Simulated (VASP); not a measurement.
# TePd (P6_3/mmc) in VASP: single point with PBEsol

Aim: the single point of TePd with PBEsol.

Program: VASP 6.6.1. These are calculated values, not measurements. Logs are shortened: lines on timing, memory, paths and dates and some standing lists are left out, and cuts for length are marked.

**1. The cell of the first run**

Symmetry: P6_3/mmc, No. 194, hexagonal system. Conventional cell: a = 4.152 Å, b = 4.152 Å, c = 5.672 Å, α = 90.00°, β = 90.00°, γ = 120.00°. Te (site symmetry -6m2) has 6 Pd at 2.79 Å and 6 Te at 3.71 Å within 3.8 Å. Within 3.7 Å of Pd (site symmetry -3m) lie 6 Te at 2.79 Å and 2 Pd at 2.84 Å.

**2. Single point, PBEsol**

File INCAR:

```
SYSTEM = TePd
PREC = Accurate
ENCUT = 500
EDIFF = 1E-6
ISMEAR = 1
SIGMA = 0.1
LREAL = .FALSE.
LASPH = .TRUE.
NELM = 120
ALGO = Normal
ISIF = 2
LWAVE = .FALSE.
LCHARG = .TRUE.
GGA = PS
LELF = .TRUE.
LVHAR = .TRUE.
NBANDS = 24
GGA_COMPAT = .FALSE.
```

File KPOINTS:

```
Automatic mesh
0
G
  7 7 4
  0 0 0
```

File POSCAR:

```
TePd
1.0
    4.1521000000      0.0000000000      0.0000000000
   -2.0760500000      3.5958240000      0.0000000000
    0.0000000000      0.0000000000      5.6719000000
Te Pd
2 2
Direct
    0.3333333333      0.6666666667      0.2500000000
    0.6666666667      0.3333333333      0.7500000000
    0.0000000000      0.0000000000      0.0000000000
    0.0000000000      0.0000000000      0.5000000000
```

Potentials or basis: VASP PAW PBE potentials, release 64 (Te, Pd).

Started as:

```console
cat potpaw_PBE.64/Te/POTCAR potpaw_PBE.64/Pd/POTCAR > POTCAR
mpirun -np 1 vasp_std > vasp.out
```

OUTCAR:

```text
SYSTEM = TePd
   PREC = Accurate
   ENCUT = 500
   EDIFF = 1E-6
   ISMEAR = 1
   LREAL = .FALSE.
   LASPH = .TRUE.
   NELM = 120
   ISIF = 2
   GGA = PS

 ion  position               nearest neighbor table
   1  0.333  0.667  0.250-   3 2.79   4 2.79   3 2.79   4 2.79   3 2.79   4 2.79
   2  0.667  0.333  0.750-   3 2.79   4 2.79   3 2.79   4 2.79   3 2.79   4 2.79
   3  0.000  0.000  0.000-   1 2.79   2 2.79   2 2.79   1 2.79   2 2.79   1 2.79   4 2.84   4 2.84

   4  0.000  0.000  0.500-   1 2.79   2 2.79   2 2.79   1 2.79   2 2.79   1 2.79   3 2.84   3 2.84

  LATTYP: Found a hexagonal cell.
 ALAT       =     4.1521000000
 C/A-ratio  =     1.3660316466

  Lattice vectors:

 A1 = (   4.1521000000,   0.0000000000,   0.0000000000)
 A2 = (  -2.0760500000,   3.5958240000,   0.0000000000)
 A3 = (   0.0000000000,   0.0000000000,   5.6719000000)

Analysis of symmetry for initial positions (statically):
=====================================================================
 Subroutine PRICEL returns:
 Original cell was already a primitive cell.

 Routine SETGRP: Setting up the symmetry group for a
 hexagonal supercell.

 Subroutine GETGRP returns: Found 24 space group operations
 (whereof 12 operations were pure point group operations)
 out of a pool of 24 trial point group operations.

The static configuration has the point symmetry D_3d.
 The point group associated with its full space group is D_6h.

Analysis of symmetry for dynamics (positions and initial velocities):
=====================================================================
 Subroutine PRICEL returns:
 Original cell was already a primitive cell.

 Routine SETGRP: Setting up the symmetry group for a
 hexagonal supercell.

 Subroutine GETGRP returns: Found 24 space group operations
 (whereof 12 operations were pure point group operations)
 out of a pool of 24 trial point group operations.

The dynamic configuration has the point symmetry D_3d.
 The point group associated with its full space group is D_6h.

 Subroutine INISYM returns: Found 24 space group operations
 (whereof 12 operations are pure point group operations),
 and found     1 'primitive' translations

----------------------------------------------------------------------------------------

                                     Primitive cell

  volume of cell :      84.6827

  direct lattice vectors                    reciprocal lattice vectors
[... 90 lines left out ...]
   EDIFF  = 0.1E-05   stopping-criterion for ELM
   LREAL  =      F    real-space projection
   EDIFFG = 0.1E-04   stopping-criterion for IOM
   NSW    =      0    number of steps for IOM
   IBRION =     -1    ionic relax: 0-MD 1-quasi-New 2-CG
   NFREE  =      0    steps in history (QN), initial steepest desc. (CG)
   ISIF   =      2    stress and relaxation
   ISYM   =      2    0-nonsym 1-usesym 2-fastsym
   POTIM  = 0.5000    time-step for ionic-motion
   TEBEG  =    0.0;   TEEND  =   0.0 temperature during run
   PSTRESS=    0.0 pullay stress
   NELECT =      32.0000    total number of electrons
   NUPDOWN=      -1.0000    fix difference up-down
   EMIN   =  10.00;   EMAX   =-10.00  energy-range for DOS
   EFERMI =   0.00;   METHOD = LEGACY
   ISMEAR =     1;   SIGMA  =   0.10  broadening in eV -4-tet -1-fermi 0-gaus
   EFERMI_NEDOS =   21; number of points for ismear=-14 and -15
   IALGO  =     38    algorithm
   IMIX   =      4    mixing-type and parameters
     AMIX     =   0.40;   BMIX     =  1.00
     AMIX_MAG =   1.60;   BMIX_MAG =  1.00
  volume/ion in A,a.u.               =      21.17       142.87
  Fermi-wavevector in a.u.,A,eV,Ry     =   1.183568  2.236619 19.059494  1.400833
  Thomas-Fermi vector in A             =   2.319800
   LORBIT       =      0    0 simple, 1 ext, 2 COOP (PROOUT), +10 PAW based schemes
   GGA     = PS    functional components
   LHFCALC =     F    Hartree Fock is set to
   AEXX    =    0.0000 exact exchange contribution
   IVDW    =     0    specifies the selected vdW correction
   LEPSILON=     F    determine dielectric tensor
   LRPA    =     F    only Hartree local field effects (RPA)
 non-spin polarized calculation
 Methfessel and Paxton  Order N= 1 SIGMA  =   0.10
  energy-cutoff  :      500.00
  volume of cell :       84.68
 maximum number of plane-waves:      2169
 NGX is ok and might be reduce to    30
   NGX = 15   NGY = 15   NGZ = 21

 number of electron      31.9999993 magnetization

 Free energy of the ion-electron system (eV)
  ---------------------------------------------------
  ext. energy  EPLUGINS =         0.00000000
  ---------------------------------------------------
  free energy    TOTEN  =       -20.49981084 eV

  energy without entropy =      -20.50162755  energy(sigma->0) =      -20.50041641

 E-fermi :   9.0113     XC(G=0): -11.2821

 val. band max:        8.8664809802   @ k =   0.4286   0.1429   0.2500
 cond. band min:       9.0584325200   @ k =   0.2857   0.1429   0.2500
 fundamental gap:      0.1919515398
 Fermi energy:         9.0113187503

 k-point     1 :       0.0000    0.0000    0.0000
  band No.  band energies     occupation
      1      -4.4339      2.00000
      2      -2.0479      2.00000
      3       2.5225      2.00000
      4       3.6059      2.00000
      5       3.6059      2.00000
      6       4.5470      2.00000
[... 637 lines left out ...]
     23      17.0233      0.00000
     24      17.0233      0.00000

------------------------ aborting loop because EDIFF is reached ----------------------------------------

  FORCE on cell =-STRESS in cart. coord.  units (eV):
  Direction    XX          YY          ZZ          XY          YZ          ZX
  --------------------------------------------------------------------------------------
  -------------------------------------------------------------------------------------
  Total       -0.2918810     -0.2918809     -0.6517117      0.0000000     -0.0000000      0.0000000
  in kB       -5.5223198     -5.5223196    -12.3302328      0.0000000     -0.0000000      0.0000000
  external PRESSURE =      -7.7916241 kB  Pullay stress =       0.0000000 kB

 VOLUME and BASIS-vectors are now :
 -----------------------------------------------------------------------------
  energy-cutoff  :      500.00
  volume of cell :       84.68
      direct lattice vectors                 reciprocal lattice vectors
     4.152100000  0.000000000  0.000000000     0.240841984  0.139050187  0.000000000
    -2.076050000  3.595824000  0.000000000     0.000000000  0.278100374  0.000000000
     0.000000000  0.000000000  5.671900000     0.000000000  0.000000000  0.176307763

 POSITION                                       TOTAL-FORCE (eV/Angst)
 -----------------------------------------------------------------------------------
     -0.00000      2.39722      1.41797         0.000000     -0.000000      0.000000
      2.07605      1.19861      4.25392        -0.000000      0.000000      0.000000
      0.00000      0.00000      0.00000         0.000000      0.000000      0.000000
      0.00000      0.00000      2.83595         0.000000      0.000000      0.000000
 -----------------------------------------------------------------------------------
    total drift:                               -0.000000      0.000000      0.000000

  FREE ENERGIE OF THE ION-ELECTRON SYSTEM (eV)
  ---------------------------------------------------
  free  energy   TOTEN  =       -20.4998108440 eV

  energy  without entropy=      -20.5016275484  energy(sigma->0) =      -20.50041641
```

OSZICAR:

```text
N       E                     dE             d eps       ncg     rms          rms(c)
DAV:   1     0.165478927265E+03    0.16548E+03   -0.13496E+04  1152   0.114E+03
DAV:   2    -0.142680327547E+02   -0.17975E+03   -0.16639E+03  1352   0.239E+02
DAV:   3    -0.207207250883E+02   -0.64527E+01   -0.63553E+01  1392   0.456E+01
DAV:   4    -0.208082160227E+02   -0.87491E-01   -0.87472E-01  1392   0.560E+00
DAV:   5    -0.208100856800E+02   -0.18697E-02   -0.18696E-02  1432   0.783E-01    0.160E+01
DAV:   6    -0.205812315888E+02    0.22885E+00   -0.70625E-01  1232   0.761E+00    0.941E+00
DAV:   7    -0.205373936622E+02    0.43838E-01   -0.24313E-01  1200   0.491E+00    0.272E+00
DAV:   8    -0.205002695146E+02    0.37124E-01   -0.13404E-01  1232   0.350E+00    0.102E+00
DAV:   9    -0.205005558334E+02   -0.28632E-03   -0.45898E-03  1384   0.383E-01    0.794E-01
DAV:  10    -0.205001279689E+02    0.42786E-03   -0.41667E-03  1232   0.479E-01    0.214E-01
DAV:  11    -0.204998466677E+02    0.28130E-03   -0.37413E-04  1376   0.196E-01    0.180E-01
DAV:  12    -0.204998219567E+02    0.24711E-04   -0.77314E-05  1232   0.512E-02    0.584E-02
DAV:  13    -0.204998129779E+02    0.89788E-05   -0.10608E-05  1432   0.269E-02    0.184E-02
DAV:  14    -0.204998111214E+02    0.18565E-05   -0.31959E-06  1024   0.142E-02    0.590E-03
DAV:  15    -0.204998108440E+02    0.27738E-06   -0.76715E-07   720   0.728E-03
   1 F= -.20499811E+02 E0= -.20500416E+02  d E =0.181670E-02
```

It took 76 s on 1 thread of Intel Xeon 8259CL, shared host; peak memory 0.2 GiB.

What came out:

- Free energy: -20.4998 eV
- Pressure: -0.8 GPa
- Band gap on the k mesh: zero (bands 16 and 17 overlap by 1.27 eV)

Levels at points of the mesh, in eV from the Fermi level:
| k point | band 14 | band 15 | band 16 | band 17 | band 18 | band 19 |
| --- | --- | --- | --- | --- | --- | --- |
| (0.00, 0.00, 0.00) | -1.04 | -0.22 | 0.56 | 1.84 | 1.84 | 2.34 |
| (0.00, 0.00, 0.50) | -1.80 | 0.91 | 0.91 | 0.91 | 0.91 | 4.49 |

Caveat: the PAW data sets were made with another functional, which shifts forces and pressure a little; spin-orbit coupling is left out, which moves the levels of the heavy elements.

The gap in the log of VASP goes by the Fermi energy; the results here count the filled bands.